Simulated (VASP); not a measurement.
# K4Cu3F12 (a cell with a defect) in VASP: further runs

Runs on K4Cu3F12 (a cell with a defect). Level: PBE. Tasks: single point.

Everything below comes from runs of VASP 6.6.1. Logs are shortened: lines on timing, memory, paths and dates and some standing lists are left out, and cuts for length are marked.

### Step 1. The crystal as given

The cell holds a defect, 19 atoms: a = 5.919 Å, b = 5.919 Å, c = 7.931 Å, α = 90.00°, β = 90.00°, γ = 90.00°.

### Step 2. Single point, PBE

INCAR

```
SYSTEM = K4Cu3F12
ALGO     = Fast           ! electronic algorithm
EDIFF    = 1E-6           ! SCF threshold, eV
ENCUT    = 520            ! plane-wave cutoff, eV
GGA      = PE             ! functional
ISIF     = 2              ! what is computed and relaxed
ISMEAR   = -1             ! smearing method
LASPH    = .True.         ! aspherical terms in the spheres
LCHARG   = .True.         ! write CHGCAR
LELF     = .True.         ! ELF
LREAL    = Auto         
LVHAR    = .True.       
LWAVE    = .False.        ! write WAVECAR
NBANDS   = 92             ! bands
NELM     = 80             ! most SCF steps
PREC     = Accurate       ! precision mode
SIGMA    = 0.05           ! smearing width, eV
```

KPOINTS

```
k-points
0
Gamma
  2 2 2
  0 0 0
```

POSCAR

```
K4Cu3F12
1.0
    5.9190040000      0.0000000000      0.0000000000
    0.0000000000      5.9190040000      0.0000000000
    0.0000000000      0.0000000000      7.9313280000
K Cu F
4 3 12
Direct
    0.0096299986     -0.0144112084      0.2637515432
    0.0209156811      0.0086669987      0.7609948801
    0.4650275621      0.4741676133      0.7248723039
    0.4908427161      0.4880044007      0.2637515432
   -0.0173846816      0.4942047682     -0.0056106619
    0.4964517679     -0.0063862096     -0.0056106619
   -0.0069099463      0.5097141343      0.5082503208
   -0.0302922586      0.4673252459      0.2355343267
    0.4754178237      0.0108464194      0.2299614894
    0.1733399741      0.7384519423     -0.0042741896
    0.3141575846      0.2652304340     -0.0093174813
    0.1944077078      0.7465614147      0.4941291042
    0.2386212275      0.3057946911      0.4893001525
    0.4979553993     -0.0225544703      0.7738300572
   -0.0136171559      0.5263892371      0.7663785938
    0.8216078246      0.2363404384      0.5083511866
    0.7444495729      0.6862641079      0.5067373333
    0.7546708872      0.2834091682     -0.0125199714
    0.6673926897      0.7475413093     -0.0028116351
```

Potentials or basis: VASP PAW PBE potentials, release 64 (K_sv, Cu, F).

The run is started by

```sh
$ cat potpaw_PBE.64/K_sv/POTCAR potpaw_PBE.64/Cu/POTCAR potpaw_PBE.64/F/POTCAR > POTCAR
$ mpirun -np 1 vasp_std > vasp.out
```

OUTCAR:

```text
SYSTEM = K4Cu3F12
   EDIFF = 1E-6
   ENCUT = 520
   GGA = PE
   ISIF = 2
   ISMEAR = -1
   LASPH = .True.
   LREAL = Auto
   NELM = 80
   PREC = Accurate

 ion  position               nearest neighbor table
   1  0.010  0.986  0.264-  12 2.56  16 2.68  10 2.76   9 2.77
   2  0.021  0.009  0.761-  10 2.61  16 2.69  12 2.82  14 2.83
   3  0.465  0.474  0.725-  13 2.51  11 2.60  17 2.70   7 3.29   4 3.66
   4  0.491  0.488  0.264-  13 2.57  17 2.71  11 2.74  19 2.81   9 2.84   8 2.85   3 3.66
   5  0.983  0.494  0.994-  15 1.82  10 1.83  18 1.84   8 1.92
   6  0.496  0.994  0.994-  14 1.75  19 1.77   9 1.88  11 1.94  18 2.30
   7  0.993  0.510  0.508-  17 1.81  12 1.84  13 1.90  16 1.91  15 2.05   8 2.18   3 3.29
   8  0.970  0.467  0.236-   5 1.92   7 2.18   4 2.85
   9  0.475  0.011  0.230-   6 1.88   1 2.77   4 2.84
  10  0.173  0.738  0.996-   5 1.83   2 2.61   1 2.76
  11  0.314  0.265  0.991-   6 1.94   3 2.60   4 2.74
  12  0.194  0.747  0.494-   7 1.84   1 2.56   2 2.82
  13  0.239  0.306  0.489-   7 1.90   3 2.51   4 2.57
  14  0.498  0.977  0.774-   6 1.75   2 2.83
  15  0.986  0.526  0.766-   5 1.82   7 2.05
  16  0.822  0.236  0.508-   7 1.91   1 2.68   2 2.69
  17  0.744  0.686  0.507-   7 1.81   3 2.70   4 2.71
  18  0.755  0.283  0.987-   5 1.84   6 2.30
  19  0.667  0.748  0.997-   6 1.77   4 2.81

  LATTYP: Found a simple tetragonal cell.
 ALAT       =     5.9190040000
 C/A-ratio  =     1.3399767934

  Lattice vectors:

 A1 = (   5.9190040000,   0.0000000000,   0.0000000000)
 A2 = (   0.0000000000,   5.9190040000,   0.0000000000)
 A3 = (   0.0000000000,   0.0000000000,   7.9313280000)

Analysis of symmetry for initial positions (statically):
=====================================================================
 Subroutine PRICEL returns:
 Original cell was already a primitive cell.

 Routine SETGRP: Setting up the symmetry group for a
 simple tetragonal supercell.

 Subroutine GETGRP returns: Found  1 space group operations
 (whereof  1 operations were pure point group operations)
 out of a pool of 16 trial point group operations.

The static configuration has the point symmetry C_1 .

Analysis of symmetry for dynamics (positions and initial velocities):
=====================================================================
 Subroutine PRICEL returns:
 Original cell was already a primitive cell.

 Routine SETGRP: Setting up the symmetry group for a
 simple tetragonal supercell.

 Subroutine GETGRP returns: Found  1 space group operations
 (whereof  1 operations were pure point group operations)
 out of a pool of 16 trial point group operations.

The dynamic configuration has the point symmetry C_1 .

 Subroutine INISYM returns: Found  1 space group operations
 (whereof  1 operations are pure point group operations),
 and found     1 'primitive' translations

----------------------------------------------------------------------------------------

                                     Primitive cell

  volume of cell :     277.8710

  direct lattice vectors                    reciprocal lattice vectors
     5.919004000  0.000000000  0.000000000     0.168947343  0.000000000  0.000000000
     0.000000000  5.919004000  0.000000000     0.000000000  0.168947343  0.000000000
     0.000000000  0.000000000  7.931328000     0.000000000  0.000000000  0.126082290

  length of vectors
     5.919004000  5.919004000  7.931328000     0.168947343  0.168947343  0.126082290

  position of ions in fractional coordinates (direct lattice)
     0.009629999  0.985588792  0.263751543
     0.020915681  0.008666999  0.760994880
     0.465027562  0.474167613  0.724872304
     0.490842716  0.488004401  0.263751543
     0.982615318  0.494204768  0.994389338
     0.496451768  0.993613790  0.994389338
[... 11 lines left out ...]
     0.754670887  0.283409168  0.987480029
     0.667392690  0.747541309  0.997188365

  ion indices of the primitive-cell ions
   primitive index   ion index
                 1           1
                 2           2
                 3           3
                 4           4
                 5           5
                 6           6
[... 11 lines left out ...]
                18          18
                19          19

----------------------------------------------------------------------------------------

 KPOINTS: k-points

Automatic generation of k-mesh.
 Grid dimensions read from file:
 generate k-points for:    2    2    2

 Generating k-lattice:

  Cartesian coordinates                     Fractional coordinates (reciprocal lattice)
     0.084473672  0.000000000  0.000000000     0.500000000  0.000000000  0.000000000
     0.000000000  0.084473672  0.000000000     0.000000000  0.500000000  0.000000000
     0.000000000  0.000000000  0.063041145     0.000000000  0.000000000  0.500000000

  Length of vectors
     0.084473672  0.084473672  0.063041145

  Shift w.r.t. Gamma in fractional coordinates (k-lattice)
     0.000000000  0.000000000  0.000000000

 Subroutine IBZKPT returns following result:
 ===========================================

 Found      8 irreducible k-points:

 Following reciprocal coordinates:
            Coordinates               Weight
  0.000000  0.000000  0.000000      1.000000
  0.500000  0.000000  0.000000      1.000000
  0.000000  0.500000  0.000000      1.000000
  0.500000  0.500000  0.000000      1.000000
  0.000000  0.000000  0.500000      1.000000
  0.500000  0.000000  0.500000      1.000000
  0.000000  0.500000  0.500000      1.000000
  0.500000  0.500000  0.500000      1.000000
   k-points           NKPTS =      8   k-points in BZ     NKDIM =      8   number of bands    NBANDS=     92
   number of dos      NEDOS =    301   number of ions     NIONS =     19
   total plane-waves  NPLWV = 138240
   dimension x,y,z NGX =    48 NGY =   48 NGZ =   60
   dimension x,y,z NGXF=    96 NGYF=   96 NGZF=  120
   ions per type =               4   3  12
   NGX,Y,Z   is equivalent  to a cutoff of  13.48, 13.48, 12.58 a.u.
   NGXF,Y,Z  is equivalent  to a cutoff of  26.96, 26.96, 25.15 a.u.
 SYSTEM =  K4Cu3F12
   PREC   = accura    normal or accurate (medium, high low for compatibility)
   ISTART =      0    job   : 0-new  1-cont  2-samecut
   ICHARG =      2    charge: 1-file 2-atom 10-const
   ISPIN  =      1    spin polarized calculation?
   LNONCOLLINEAR =      F non collinear calculations
   LSORBIT =      F    spin-orbit coupling
   LASPH  =      T    aspherical Exc in radial PAW
   ENCUT  =  520.0 eV  38.22 Ry    6.18 a.u.  11.01 11.01 14.75*2*pi/ulx,y,z
   NELM   =     80;   NELMIN=  2; NELMDL= -5     # of ELM steps
   EDIFF  = 0.1E-05   stopping-criterion for ELM
   LREAL  =      T    real-space projection
   EDIFFG = 0.1E-04   stopping-criterion for IOM
   NSW    =      0    number of steps for IOM
   IBRION =     -1    ionic relax: 0-MD 1-quasi-New 2-CG
   NFREE  =      0    steps in history (QN), initial steepest desc. (CG)
   ISIF   =      2    stress and relaxation
   ISYM   =      2    0-nonsym 1-usesym 2-fastsym
   POTIM  = 0.5000    time-step for ionic-motion
   TEBEG  =    0.0;   TEEND  =   0.0 temperature during run
   PSTRESS=    0.0 pullay stress
   NELECT =     153.0000    total number of electrons
   NUPDOWN=      -1.0000    fix difference up-down
   EMIN   =  10.00;   EMAX   =-10.00  energy-range for DOS
   EFERMI =   0.00;   METHOD = LEGACY
   ISMEAR =    -1;   SIGMA  =   0.05  broadening in eV -4-tet -1-fermi 0-gaus
   EFERMI_NEDOS =   21; number of points for ismear=-14 and -15
   IALGO  =     68    algorithm
   IMIX   =      4    mixing-type and parameters
     AMIX     =   0.40;   BMIX     =  1.00
     AMIX_MAG =   1.60;   BMIX_MAG =  1.00
  volume/ion in A,a.u.               =      14.62        98.69
  Fermi-wavevector in a.u.,A,eV,Ry     =   1.341810  2.535653 24.496653  1.800453
  Thomas-Fermi vector in A             =   2.470014
   LORBIT       =      0    0 simple, 1 ext, 2 COOP (PROOUT), +10 PAW based schemes
   GGA     = PE    functional components
   LHFCALC =     F    Hartree Fock is set to
   AEXX    =    0.0000 exact exchange contribution
   IVDW    =     0    specifies the selected vdW correction
   LEPSILON=     F    determine dielectric tensor
   LRPA    =     F    only Hartree local field effects (RPA)
 non-spin polarized calculation
 RMM-DIIS sequential band-by-band and
  energy-cutoff  :      520.00
  volume of cell :      277.87
 maximum number of plane-waves:      7541
 NGX is ok and might be reduce to    48
   NGX = 23   NGY = 23   NGZ = 29

 number of electron     152.9999989 magnetization

 Free energy of the ion-electron system (eV)
  ---------------------------------------------------
  ext. energy  EPLUGINS =         0.00000000
  ---------------------------------------------------
  free energy    TOTEN  =       -75.93263564 eV

  energy without entropy =      -75.84712158  energy(sigma->0) =      -75.88987861

 E-fermi :  -0.5450     XC(G=0):  -9.1928

 val. band max:       -0.5626685675   @ k =   0.0000   0.5000   0.5000
 cond. band min:      -0.5430627196   @ k =   0.5000   0.5000   0.5000
 fundamental gap:      0.0196058479
 Fermi energy:        -0.5450282952

 k-point     1 :       0.0000    0.0000    0.0000
  band No.  band energies     occupation
      1     -28.1381      2.00000
      2     -27.8988      2.00000
      3     -27.8000      2.00000
      4     -27.7056      2.00000
      5     -23.1777      2.00000
      6     -22.9070      2.00000
[... 80 lines left out ...]
     87       8.2344      0.00000
     88       8.3147      0.00000

 k-point     2 :       0.5000    0.0000    0.0000
  band No.  band energies     occupation
      1     -28.1369      2.00000
      2     -27.8975      2.00000
      3     -27.7994      2.00000
      4     -27.7053      2.00000
      5     -23.1646      2.00000
      6     -22.9123      2.00000
[... 535 lines left out ...]
     87       8.8497      0.00000
     88       9.0285      0.00000

 k-point     8 :       0.5000    0.5000    0.5000
  band No.  band energies     occupation
      1     -28.1354      2.00000
      2     -27.8970      2.00000
      3     -27.7973      2.00000
      4     -27.7063      2.00000
      5     -23.1625      2.00000
      6     -22.8896      2.00000
[... 80 lines left out ...]
     87       8.6184      0.00000
     88       8.9244      0.00000
 [bands above 88 left out]

------------------------ aborting loop because EDIFF is reached ----------------------------------------

  FORCE on cell =-STRESS in cart. coord.  units (eV):
  Direction    XX          YY          ZZ          XY          YZ          ZX
  --------------------------------------------------------------------------------------
  -------------------------------------------------------------------------------------
  Total        4.1535116      1.9910504      8.3471940      0.6259958     -0.9771854      1.6169626
  in kB       23.9487488     11.4802054     48.1291192      3.6094318     -5.6343573      9.3232510
  external PRESSURE =      27.8526912 kB  Pullay stress =       0.0000000 kB

 VOLUME and BASIS-vectors are now :
 -----------------------------------------------------------------------------
  energy-cutoff  :      520.00
  volume of cell :      277.87
      direct lattice vectors                 reciprocal lattice vectors
     5.919004000  0.000000000  0.000000000     0.168947343  0.000000000  0.000000000
     0.000000000  5.919004000  0.000000000     0.000000000  0.168947343  0.000000000
     0.000000000  0.000000000  7.931328000     0.000000000  0.000000000  0.126082290

 POSITION                                       TOTAL-FORCE (eV/Angst)
 -----------------------------------------------------------------------------------
      0.05700      5.83370      2.09190        -0.185878      0.264764      0.103723
      0.12380      0.05130      6.03570        -0.232882     -0.012687     -0.503628
      2.75250      2.80660      5.74920         0.559309      0.300680      0.129180
      2.90530      2.88850      2.09190         0.103174      0.065496     -0.083487
      5.81610      2.92520      7.88683        -0.405302      0.160860      1.230740
      2.93850      5.88120      7.88683        -1.052580      1.528253      1.815530
[... 11 lines left out ...]
      4.46690      1.67750      7.83203         0.372800     -0.527528     -0.148434
      3.95030      4.42470      7.90903         0.825085     -0.761622      0.318715
 -----------------------------------------------------------------------------------
    total drift:                                0.003360      0.012292     -0.017899

  FREE ENERGIE OF THE ION-ELECTRON SYSTEM (eV)
  ---------------------------------------------------
  free  energy   TOTEN  =       -75.9326356427 eV

  energy  without entropy=      -75.8471215811  energy(sigma->0) =      -75.88987861
```

It took 23 min on 1 thread of Intel Xeon Platinum 8559C (Emerald Rapids), shared host; peak memory 0.4 GiB.

Results:

- Free energy: -75.9326 eV
- Pressure: 2.8 GPa
- Largest force: 2.596 eV/Å
- Band gap on the k mesh: none (metal or under the smearing width)

Forces in eV/Å, atoms in the order of the input:
```
K   -0.186  0.265  0.104
K   -0.233 -0.013 -0.504
K    0.559  0.301  0.129
K    0.103  0.065 -0.083
Cu  -0.405  0.161  1.231
Cu  -1.053  1.528  1.816
Cu   0.334 -1.825 -0.870
F    0.227  0.315 -0.806
F    0.260 -0.251 -0.833
F    0.465  0.298  0.458
F   -0.360 -0.788 -0.077
F   -0.058  0.012  0.210
F   -0.403  0.224  0.270
F   -0.122  0.144 -1.139
F    0.037 -0.307 -0.262
F   -0.188  0.769  0.241
F   -0.176  0.391 -0.055
F    0.373 -0.528 -0.148
F    0.825 -0.762  0.319
```

Levels at points of the mesh, in eV from the Fermi level:
```tsv
k point	band 74	band 75	band 76	band 77	band 78	band 79
(0.00, 0.00, 0.00)	-1.33	-1.25	-0.93	0.19	0.23	0.49
(0.50, 0.00, 0.00)	-1.32	-1.10	-1.00	0.06	0.11	0.37
(0.00, 0.50, 0.00)	-1.31	-1.16	-0.89	0.06	0.11	0.35
(0.50, 0.50, 0.00)	-1.34	-1.26	-1.14	-0.07	0.31	0.48
(0.00, 0.00, 0.50)	-1.30	-1.18	-0.70	0.14	0.19	0.25
(0.50, 0.00, 0.50)	-1.18	-1.08	-0.67	-0.03	0.07	0.12
(0.00, 0.50, 0.50)	-1.18	-1.05	-0.67	-0.02	0.07	0.13
(0.50, 0.50, 0.50)	-1.33	-1.31	-0.66	0.00	0.08	0.29
```

Caveat: the k mesh is coarse (spacing up to 0.53 Å⁻¹), so the values aren't converged; an odd number of electrons without spin polarisation forces a metal; a magnetic or distorted state may lie lower; the run has no spin polarisation; semilocal functionals often make such compounds metallic where correlation or magnetic order opens a gap, which also shifts bond lengths.

### Step 3. Single point, PBE

INCAR

```
SYSTEM = K4Cu3F12
PREC = Accurate
ENCUT = 520
EDIFF = 1E-6
ISMEAR = -1
SIGMA = 0.05
LREAL = Auto
LASPH = .True.
NELM = 100
ALGO = Fast
ISIF = 2
LWAVE = .False.
LCHARG = .False.
GGA = PE
NBANDS = 92
```

KPOINTS

```
Automatic mesh
0
Gamma
  2 2 2
  0 0 0
```

POSCAR

```
K4Cu3F12
1.0
    5.9190040000      0.0000000000      0.0000000000
    0.0000000000      5.9190040000      0.0000000000
    0.0000000000      0.0000000000      7.9313280000
K Cu F
4 3 12
Direct
   -0.0078729462     -0.0192599971      0.2475121442
    0.0115053141     -0.0033113679      0.7533542933
    0.4885957164      0.4823108753      0.7506309158
    0.4782730338      0.5032772406      0.2631085236
   -0.0502787293      0.5050342929      0.0012608229
    0.4894742426     -0.0014191577      0.0038076852
   -0.0083628935      0.5155766071      0.4916957160
   -0.0169792080      0.4774451918      0.2420527811
    0.4805876124     -0.0154248924      0.2369464483
    0.1980400757      0.6881394235      0.0054845796
    0.2629158554      0.2160667572     -0.0005925868
    0.1678491854      0.7551777292      0.4966759665
    0.2321843337      0.3414763700      0.5223463208
    0.4723429820     -0.0379624680      0.7706906082
   -0.0323872057      0.4923125580      0.7832862290
    0.8049834060      0.2577291720      0.5180595229
    0.7607867810      0.7002529480      0.4993363028
    0.7196312082      0.2697751176      0.0165419965
    0.7000840006      0.7363063110     -0.0008195349
```

Potentials or basis: VASP PAW PBE potentials, release 64 (K_sv, Cu, F).

The run is started by

```sh
$ cat potpaw_PBE.64/K_sv/POTCAR potpaw_PBE.64/Cu/POTCAR potpaw_PBE.64/F/POTCAR > POTCAR
$ mpirun -np 1 vasp_std > vasp.out
```

Run time: 10 min. Hardware: 1 thread of Intel Xeon Platinum 8559C (Emerald Rapids), shared host; peak memory 0.41 GiB.

It converged, with:

```yaml
Free_energy: -75.7816 eV
Pressure: 3.9 GPa
Largest_force: 3.038 eV/Å
Band_gap_on_the_k_mesh: none (metal or under the smearing width)
```

Forces on the atoms (eV/Å):
```
K   -0.125  0.341  0.190
K   -0.148  0.078 -0.226
K    0.083  0.127 -0.005
K   -0.008 -0.086  0.079
Cu   0.275 -1.483  2.638
Cu   0.012 -1.270 -0.200
Cu  -0.772 -1.802  1.663
F   -0.249  0.095 -1.338
F    0.059  0.060 -0.267
F    0.601  0.930  0.040
F   -0.494  0.163  0.053
F    0.987  0.854 -0.076
F    0.511 -0.821 -0.369
F    0.143  0.306  0.393
F   -0.080 -0.012 -2.074
F    0.217  0.576 -0.354
F   -1.189  0.621 -0.164
F    0.643  0.236 -0.262
F   -0.465  1.088  0.279
```

Stress tensor (GPa, compression positive):
```
 3.87 -0.41  0.38
-0.41  2.29  0.34
 0.38  0.34  5.53
```

Levels at points of the mesh, in eV from the Fermi level:
| k point | band 74 | band 75 | band 76 | band 77 | band 78 | band 79 |
| --- | --- | --- | --- | --- | --- | --- |
| (0.00, 0.00, 0.00) | -1.31 | -1.11 | -0.80 | 0.23 | 0.25 | 0.44 |
| (0.50, 0.00, 0.00) | -1.13 | -0.90 | -0.74 | -0.01 | 0.15 | 0.27 |
| (0.00, 0.50, 0.00) | -1.13 | -0.94 | -0.74 | 0.03 | 0.14 | 0.25 |
| (0.50, 0.50, 0.00) | -1.29 | -1.17 | -1.14 | 0.00 | 0.34 | 0.44 |
| (0.00, 0.00, 0.50) | -1.13 | -0.94 | -0.84 | 0.19 | 0.23 | 0.26 |
| (0.50, 0.00, 0.50) | -0.91 | -0.81 | -0.76 | -0.05 | 0.03 | 0.17 |
| (0.00, 0.50, 0.50) | -0.93 | -0.81 | -0.79 | -0.05 | 0.05 | 0.16 |
| (0.50, 0.50, 0.50) | -1.27 | -1.17 | -0.80 | 0.07 | 0.16 | 0.30 |

Caveat: the k mesh is coarse (spacing up to 0.53 Å⁻¹), so the values aren't converged; an odd number of electrons without spin polarisation forces a metal; a magnetic or distorted state may lie lower; the run has no spin polarisation; semilocal functionals often make such compounds metallic where correlation or magnetic order opens a gap, which also shifts bond lengths. With open d or f shells a metallic result of PBE can be an artefact of self-interaction; +U or a hybrid may open a gap.
